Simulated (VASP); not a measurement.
# CdAg (Pm-3m) in VASP: further runs

The runs below take CdAg through single point, relaxation of cell and atoms, with PBE.

Program: VASP 6.6.1. These are calculated values, not measurements. Logs are shortened: lines on timing, memory, paths and dates and some standing lists are left out, and cuts for length are marked.

## 1. Starting point

Symmetry: Pm-3m, No. 221, cubic system. Conventional cell: a = 3.386 Å, b = 3.386 Å, c = 3.386 Å, α = 90.00°, β = 90.00°, γ = 90.00°. Cd (site symmetry m-3m) is surrounded by 8 Ag at 2.93 Å. Ag (site symmetry m-3m) is surrounded by 8 Cd at 2.93 Å.

The cell comes from a database or a generator and needn't be the stable form of this composition.

## 2. Single point, PBE

INCAR reads:

```
SYSTEM = CdAg
PREC = Accurate
ENCUT = 520
EDIFF = 1E-7
ISMEAR = 0
SIGMA = 0.1
LREAL = .False.
LASPH = .True.
NELM = 100
ALGO = Normal
ISIF = 2
LWAVE = .False.
LCHARG = .False.
GGA = PE
NBANDS = 18
```

KPOINTS reads:

```
regular mesh
0
Gamma
  16 16 16
  0 0 0
```

POSCAR reads:

```
CdAg
1.0
    3.3864274136      0.0000000000      0.0000000000
    0.0000000000      3.3864274136      0.0000000000
    0.0000000000      0.0000000000      3.3864274136
Cd Ag
1 1
Direct
    0.5000000000      0.5000000000      0.5000000000
    0.0000000000      0.0000000000      0.0000000000
```

Potentials or basis: VASP PAW PBE potentials, release 64 (Cd, Ag).

The run is started by

```bash
> cat potpaw_PBE.64/Cd/POTCAR potpaw_PBE.64/Ag/POTCAR > POTCAR
> mpirun -np 1 vasp_std > vasp.out
```

OUTCAR:

```text
SYSTEM = CdAg
   PREC = Accurate
   ENCUT = 520
   EDIFF = 1E-7
   ISMEAR = 0
   LREAL = .False.
   LASPH = .True.
   NELM = 100
   ISIF = 2
   GGA = PE

 ion  position               nearest neighbor table
   1  0.500  0.500  0.500-   2 2.93   2 2.93   2 2.93   2 2.93   2 2.93   2 2.93   2 2.93   2 2.93

   2  0.000  0.000  0.000-   1 2.93   1 2.93   1 2.93   1 2.93   1 2.93   1 2.93   1 2.93   1 2.93

  LATTYP: Found a simple cubic cell.
 ALAT       =     3.3864274136

  Lattice vectors:

 A1 = (   3.3864274136,   0.0000000000,   0.0000000000)
 A2 = (   0.0000000000,   3.3864274136,   0.0000000000)
 A3 = (   0.0000000000,   0.0000000000,   3.3864274136)

Analysis of symmetry for initial positions (statically):
=====================================================================
 Subroutine PRICEL returns:
 Original cell was already a primitive cell.

 Routine SETGRP: Setting up the symmetry group for a
 simple cubic supercell.

 Subroutine GETGRP returns: Found 48 space group operations
 (whereof 48 operations were pure point group operations)
 out of a pool of 48 trial point group operations.

The static configuration has the point symmetry O_h .

Analysis of symmetry for dynamics (positions and initial velocities):
=====================================================================
 Subroutine PRICEL returns:
 Original cell was already a primitive cell.

 Routine SETGRP: Setting up the symmetry group for a
 simple cubic supercell.

 Subroutine GETGRP returns: Found 48 space group operations
 (whereof 48 operations were pure point group operations)
 out of a pool of 48 trial point group operations.

The dynamic configuration has the point symmetry O_h .

 Subroutine INISYM returns: Found 48 space group operations
 (whereof 48 operations are pure point group operations),
 and found     1 'primitive' translations

----------------------------------------------------------------------------------------

                                     Primitive cell

  volume of cell :      38.8352

  direct lattice vectors                    reciprocal lattice vectors
     3.386427414  0.000000000  0.000000000     0.295296452  0.000000000  0.000000000
     0.000000000  3.386427414  0.000000000     0.000000000  0.295296452  0.000000000
     0.000000000  0.000000000  3.386427414     0.000000000  0.000000000  0.295296452

  length of vectors
     3.386427414  3.386427414  3.386427414     0.295296452  0.295296452  0.295296452

  position of ions in fractional coordinates (direct lattice)
     0.500000000  0.500000000  0.500000000
     0.000000000  0.000000000  0.000000000

  ion indices of the primitive-cell ions
   primitive index   ion index
                 1           1
                 2           2

----------------------------------------------------------------------------------------

 KPOINTS: regular mesh

Automatic generation of k-mesh.
 Grid dimensions read from file:
 generate k-points for:   16   16   16

 Generating k-lattice:

  Cartesian coordinates                     Fractional coordinates (reciprocal lattice)
     0.018456028  0.000000000  0.000000000     0.062500000  0.000000000  0.000000000
     0.000000000  0.018456028  0.000000000     0.000000000  0.062500000  0.000000000
     0.000000000  0.000000000  0.018456028     0.000000000  0.000000000  0.062500000

  Length of vectors
     0.018456028  0.018456028  0.018456028

  Shift w.r.t. Gamma in fractional coordinates (k-lattice)
     0.000000000  0.000000000  0.000000000

 Subroutine IBZKPT returns following result:
 ===========================================

 Found    165 irreducible k-points:

 Following reciprocal coordinates:
            Coordinates               Weight
  0.000000  0.000000  0.000000      1.000000
  0.062500  0.000000  0.000000      6.000000
  0.125000  0.000000  0.000000      6.000000
  0.187500  0.000000  0.000000      6.000000
  0.250000  0.000000  0.000000      6.000000
  0.312500  0.000000  0.000000      6.000000
[... 16 lines left out ...]
  0.437500  0.125000  0.000000     24.000000
  0.500000  0.125000  0.000000     12.000000
 [... further k-points ...]
   k-points           NKPTS =    165   k-points in BZ     NKDIM =    165   number of bands    NBANDS=     18
   number of dos      NEDOS =    301   number of ions     NIONS =      2
   total plane-waves  NPLWV =  21952
   dimension x,y,z NGX =    28 NGY =   28 NGZ =   28
   dimension x,y,z NGXF=    56 NGYF=   56 NGZF=   56
   ions per type =               1   1
   NGX,Y,Z   is equivalent  to a cutoff of  13.75, 13.75, 13.75 a.u.
   NGXF,Y,Z  is equivalent  to a cutoff of  27.49, 27.49, 27.49 a.u.
 SYSTEM =  CdAg
   PREC   = accura    normal or accurate (medium, high low for compatibility)
   ISTART =      0    job   : 0-new  1-cont  2-samecut
   ICHARG =      2    charge: 1-file 2-atom 10-const
   ISPIN  =      1    spin polarized calculation?
   LNONCOLLINEAR =      F non collinear calculations
   LSORBIT =      F    spin-orbit coupling
   LASPH  =      T    aspherical Exc in radial PAW
   ENCUT  =  520.0 eV  38.22 Ry    6.18 a.u.   6.30  6.30  6.30*2*pi/ulx,y,z
   NELM   =    100;   NELMIN=  2; NELMDL= -5     # of ELM steps
   EDIFF  = 0.1E-06   stopping-criterion for ELM
   LREAL  =      F    real-space projection
   EDIFFG = 0.1E-05   stopping-criterion for IOM
   NSW    =      0    number of steps for IOM
   IBRION =     -1    ionic relax: 0-MD 1-quasi-New 2-CG
   NFREE  =      0    steps in history (QN), initial steepest desc. (CG)
   ISIF   =      2    stress and relaxation
   ISYM   =      2    0-nonsym 1-usesym 2-fastsym
   POTIM  = 0.5000    time-step for ionic-motion
   TEBEG  =    0.0;   TEEND  =   0.0 temperature during run
   PSTRESS=    0.0 pullay stress
   NELECT =      23.0000    total number of electrons
   NUPDOWN=      -1.0000    fix difference up-down
   EMIN   =  10.00;   EMAX   =-10.00  energy-range for DOS
   EFERMI =   0.00;   METHOD = LEGACY
   ISMEAR =     0;   SIGMA  =   0.10  broadening in eV -4-tet -1-fermi 0-gaus
   EFERMI_NEDOS =   21; number of points for ismear=-14 and -15
   IALGO  =     38    algorithm
   IMIX   =      4    mixing-type and parameters
     AMIX     =   0.40;   BMIX     =  1.00
     AMIX_MAG =   1.60;   BMIX_MAG =  1.00
  volume/ion in A,a.u.               =      19.42       131.04
  Fermi-wavevector in a.u.,A,eV,Ry     =   1.374809  2.598012 25.716365  1.890100
  Thomas-Fermi vector in A             =   2.500202
   LORBIT       =      0    0 simple, 1 ext, 2 COOP (PROOUT), +10 PAW based schemes
   GGA     = PE    functional components
   LHFCALC =     F    Hartree Fock is set to
   AEXX    =    0.0000 exact exchange contribution
   IVDW    =     0    specifies the selected vdW correction
   LEPSILON=     F    determine dielectric tensor
   LRPA    =     F    only Hartree local field effects (RPA)
 non-spin polarized calculation
 Gauss-broadening in eV      SIGMA  =   0.10
  energy-cutoff  :      520.00
  volume of cell :       38.84
 maximum number of plane-waves:      1064
 NGX is ok and might be reduce to    28
   NGX = 13   NGY = 13   NGZ = 13

 number of electron      22.9999992 magnetization

 Free energy of the ion-electron system (eV)
  ---------------------------------------------------
  ext. energy  EPLUGINS =         0.00000000
  ---------------------------------------------------
  free energy    TOTEN  =        -3.57893826 eV

  energy without entropy =       -3.57551455  energy(sigma->0) =       -3.57722641

 E-fermi :   5.3238     XC(G=0): -11.5520

 val. band max:        5.2986297533   @ k =   0.3750   0.2500   0.1875
 cond. band min:       5.3313643268   @ k =   0.5000   0.3750   0.3125
 fundamental gap:      0.0327345735
 Fermi energy:         5.3237643675

 k-point     1 :       0.0000    0.0000    0.0000
  band No.  band energies     occupation
      1      -3.9306      2.00000
      2      -3.9306      2.00000
      3      -3.3139      2.00000
      4      -3.3139      2.00000
      5      -3.3139      2.00000
      6      -3.0802      2.00000
[... 10 lines left out ...]
     17      15.7739      0.00000
     18      22.0514      0.00000

 k-point     2 :       0.0625    0.0000    0.0000
  band No.  band energies     occupation
      1      -3.9238      2.00000
      2      -3.9121      2.00000
      3      -3.3186      2.00000
      4      -3.3186      2.00000
      5      -3.3101      2.00000
      6      -3.0220      2.00000
[... 10 lines left out ...]
     17      16.1423      0.00000
     18      21.7705      0.00000

 k-point     3 :       0.1250    0.0000    0.0000
  band No.  band energies     occupation
      1      -3.9045      2.00000
      2      -3.8608      2.00000
      3      -3.3319      2.00000
      4      -3.3319      2.00000
      5      -3.2992      2.00000
      6      -2.8468      2.00000
[... 10 lines left out ...]
     17      17.2974      0.00000
     18      21.1264      0.00000

 k-point     4 :       0.1875    0.0000    0.0000
  band No.  band energies     occupation
      1      -3.8751      2.00000
      2      -3.7866      2.00000
      3      -3.3517      2.00000
      4      -3.3517      2.00000
      5      -3.2829      2.00000
      6      -2.5552      2.00000
[... 375 lines left out ...]
      4      -3.4390      2.00000
      5      -3.2739      2.00000
      6      -0.8980      2.00000
[... 10 lines left out ...]
     17      17.9487      0.00000
     18      18.0846      0.00000

 k-point    23 :       0.4375    0.1250    0.0000
  band No.  band energies     occupation
      1      -3.7209      2.00000
      2      -3.5273      2.00000
      3      -3.4521      2.00000
      4      -3.4491      2.00000
      5      -3.2715      2.00000
      6      -0.4230      2.00000
[... 10 lines left out ...]
     17      16.8053      0.00000
     18      17.6194      0.00000

 k-point    24 :       0.5000    0.1250    0.0000
  band No.  band energies     occupation
      1      -3.7143      2.00000
      2      -3.5331      2.00000
      3      -3.4566      2.00000
      4      -3.4334      2.00000
      5      -3.2707      2.00000
      6      -0.1687      2.00000
[... 10 lines left out ...]
     17      16.4815      0.00000
     18      17.3579      0.00000

 [... further k-points ...]
[... 5 lines left out ...]
  --------------------------------------------------------------------------------------
  -------------------------------------------------------------------------------------
  Total        0.0673606      0.0673606      0.0673606     -0.0000000      0.0000000     -0.0000000
  in kB        2.7790177      2.7790177      2.7790177     -0.0000000      0.0000000     -0.0000000
  external PRESSURE =       2.7790177 kB  Pullay stress =       0.0000000 kB

 VOLUME and BASIS-vectors are now :
 -----------------------------------------------------------------------------
  energy-cutoff  :      520.00
  volume of cell :       38.84
      direct lattice vectors                 reciprocal lattice vectors
     3.386427414  0.000000000  0.000000000     0.295296452  0.000000000  0.000000000
     0.000000000  3.386427414  0.000000000     0.000000000  0.295296452  0.000000000
     0.000000000  0.000000000  3.386427414     0.000000000  0.000000000  0.295296452

 POSITION                                       TOTAL-FORCE (eV/Angst)
 -----------------------------------------------------------------------------------
      1.69321      1.69321      1.69321         0.000000      0.000000      0.000000
      0.00000      0.00000      0.00000         0.000000      0.000000      0.000000
 -----------------------------------------------------------------------------------
    total drift:                                0.000000      0.000000      0.000000

  FREE ENERGIE OF THE ION-ELECTRON SYSTEM (eV)
  ---------------------------------------------------
  free  energy   TOTEN  =        -3.5789382639 eV

  energy  without entropy=       -3.5755145501  energy(sigma->0) =       -3.57722641
```

Wall time 49 s (1 thread of AMD EPYC 9R45 (Zen 5), shared host); peak memory 0.22 GiB.

Results:

| Property | Result |
| --- | --- |
| Free energy | -3.5789 eV |
| Pressure | 0.3 GPa |
| Band gap on the k mesh | none (metal or under the smearing width) |

## 3. Relaxation of cell and atoms, PBE

This run uses another cell than the first one, of 18.84 Å³/atom, 0.970 times its volume.

INCAR reads:

```
SYSTEM = CdAg
PREC = Accurate
ENCUT = 600
EDIFF = 1E-6
ISMEAR = 0
SIGMA = 0.1
LREAL = .False.
LASPH = .True.
NELM = 60
ALGO = Fast
ISIF = 3
LWAVE = .False.
LCHARG = .False.
GGA = PE
IBRION = 2
NSW = 100
EDIFFG = -0.01
```

KPOINTS is that of step 2.

POSCAR reads:

```
CdAg
1.0
    3.3527164500      0.0000000000      0.0000000000
    0.0000000000      3.3527164500      0.0000000000
    0.0000000000      0.0000000000      3.3527164500
Cd Ag
1 1
Direct
    0.5000000000      0.5000000000      0.5000000000
    0.0000000000      0.0000000000      0.0000000000
```

Potentials or basis: VASP PAW PBE potentials, release 64 (Cd, Ag).

The run is started by

```bash
> cat potpaw_PBE.64/Cd/POTCAR potpaw_PBE.64/Ag/POTCAR > POTCAR
> mpirun -np 1 vasp_std > vasp.out
```

Run time: 1.9 min. Hardware: 1 thread of AMD EPYC 9R45 (Zen 5), shared host; peak memory 0.24 GiB.

It converged, with:

```
Free energy                            : -3.5776 eV
Relaxed volume                         : 19.47 Å³/atom
Relaxed cell                           : a = 3.390 Å, b = 3.390 Å, c = 3.390 Å, α = 90.00°, β = 90.00°, γ = 90.00°
Space group after relaxing (to 0.05 Å) : Pm-3m (No. 221)
Energy gained by relaxing              : 5.0 meV/atom
Ionic steps                            : 3
Pressure after relaxing                : 0.0 GPa
Band gap on the k mesh                 : none (metal or under the smearing width)
```

Step by step:
```tsv
step	energy change (eV)	largest force (eV/Å)	pressure (GPa)	volume (Å³)
1	0.0000	0.0000	2.65	37.69
2	-0.0088	0.0000	-0.87	39.41
3	-0.0101	0.0000	-0.02	38.94
```

Final structure:
```
CELL_PARAMETERS angstrom
3.38960 0.00000 0.00000
0.00000 3.38960 0.00000
0.00000 0.00000 3.38960
ATOMIC_POSITIONS crystal
Cd 0.50000 0.50000 0.50000
Ag 0.00000 0.00000 0.00000
```

Levels at points of the mesh, in eV from the Fermi level:
| k point | band 9 | band 10 | band 11 | band 12 | band 13 | band 14 | band 15 |
| --- | --- | --- | --- | --- | --- | --- | --- |
| (0.00, 0.00, 0.00) | -4.23 | -4.23 | -4.23 | 4.96 | 4.96 | 4.96 | 8.98 |
| (0.50, 0.00, 0.00) | -4.81 | -4.53 | -4.37 | -2.81 | 9.94 | 9.94 | 10.37 |
| (0.50, 0.50, 0.00) | -4.34 | -4.00 | -1.25 | -1.25 | 1.17 | 1.70 | 10.90 |
| (0.50, 0.50, 0.50) | -3.97 | -3.97 | 2.17 | 4.06 | 4.06 | 4.06 | 4.20 |

## 4. Single point, PBE

This run uses another cell than the first one, of 18.84 Å³/atom, 0.970 times its volume.

INCAR reads:

```
SYSTEM = CdAg
PREC = Accurate
ENCUT = 520
EDIFF = 1E-6
ISMEAR = 0
SIGMA = 0.1
LREAL = .False.
LASPH = .True.
NELM = 60
ALGO = Fast
ISIF = 2
LWAVE = .False.
LCHARG = .False.
GGA = PE
NBANDS = 18
```

KPOINTS reads:

```
Automatic mesh
0
Gamma
  6 6 6
  0 0 0
```

POSCAR is that of step 3.

The run is started by

```bash
> cat potpaw_PBE.64/Cd/POTCAR potpaw_PBE.64/Ag/POTCAR > POTCAR
> mpirun -np 1 vasp_std > vasp.out
```

Wall time 9 s (1 thread of AMD EPYC 9R45 (Zen 5), shared host); peak memory 0.12 GiB.

The run converged. Its results:

* Free energy: -3.4999 eV
* Pressure: 3.3 GPa
* Band gap on the k mesh: none (metal or under the smearing width)

Levels at points of the mesh, in eV from the Fermi level:
| k point | band 7 | band 8 | band 9 | band 10 | band 11 | band 12 | band 13 | band 14 | band 15 | band 16 |
| --- | --- | --- | --- | --- | --- | --- | --- | --- | --- | --- |
| (0.00, 0.00, 0.00) | -5.17 | -5.17 | -4.31 | -4.31 | -4.31 | 5.01 | 5.01 | 5.01 | 9.36 | 10.64 |
| (0.50, 0.00, 0.00) | -5.38 | -4.94 | -4.94 | -4.65 | -4.47 | -2.87 | 10.18 | 10.18 | 10.58 | 10.58 |
| (0.50, 0.50, 0.00) | -4.90 | -4.42 | -4.42 | -4.07 | -1.38 | -1.38 | 1.30 | 1.79 | 11.14 | 11.77 |
| (0.50, 0.50, 0.50) | -5.71 | -5.71 | -4.05 | -4.05 | 2.30 | 4.10 | 4.10 | 4.10 | 4.23 | 4.23 |

## 5. Overview

| task | cell | k mesh | cutoff (eV) | gap on the mesh (eV) | pressure (GPa) |
| --- | --- | --- | --- | --- | --- |
| single point | Pm-3m, 19.42 Å³/atom | 16 × 16 × 16 | 520 | none | 0.3 |
| relaxation of cell and atoms | relaxed | 16 × 16 × 16 | 600 | none | 0.0 |
| single point | Pm-3m, 18.84 Å³/atom | 6 × 6 × 6 | 520 | none | 3.3 |

Alike in all rows: level PBE; potentials or basis VASP PAW PBE potentials, release 64 (Cd, Ag); no spin polarisation; smearing gaussian 0.1 eV.

Total energies depend on the potentials used, so only differences within one code and one set of settings carry meaning.
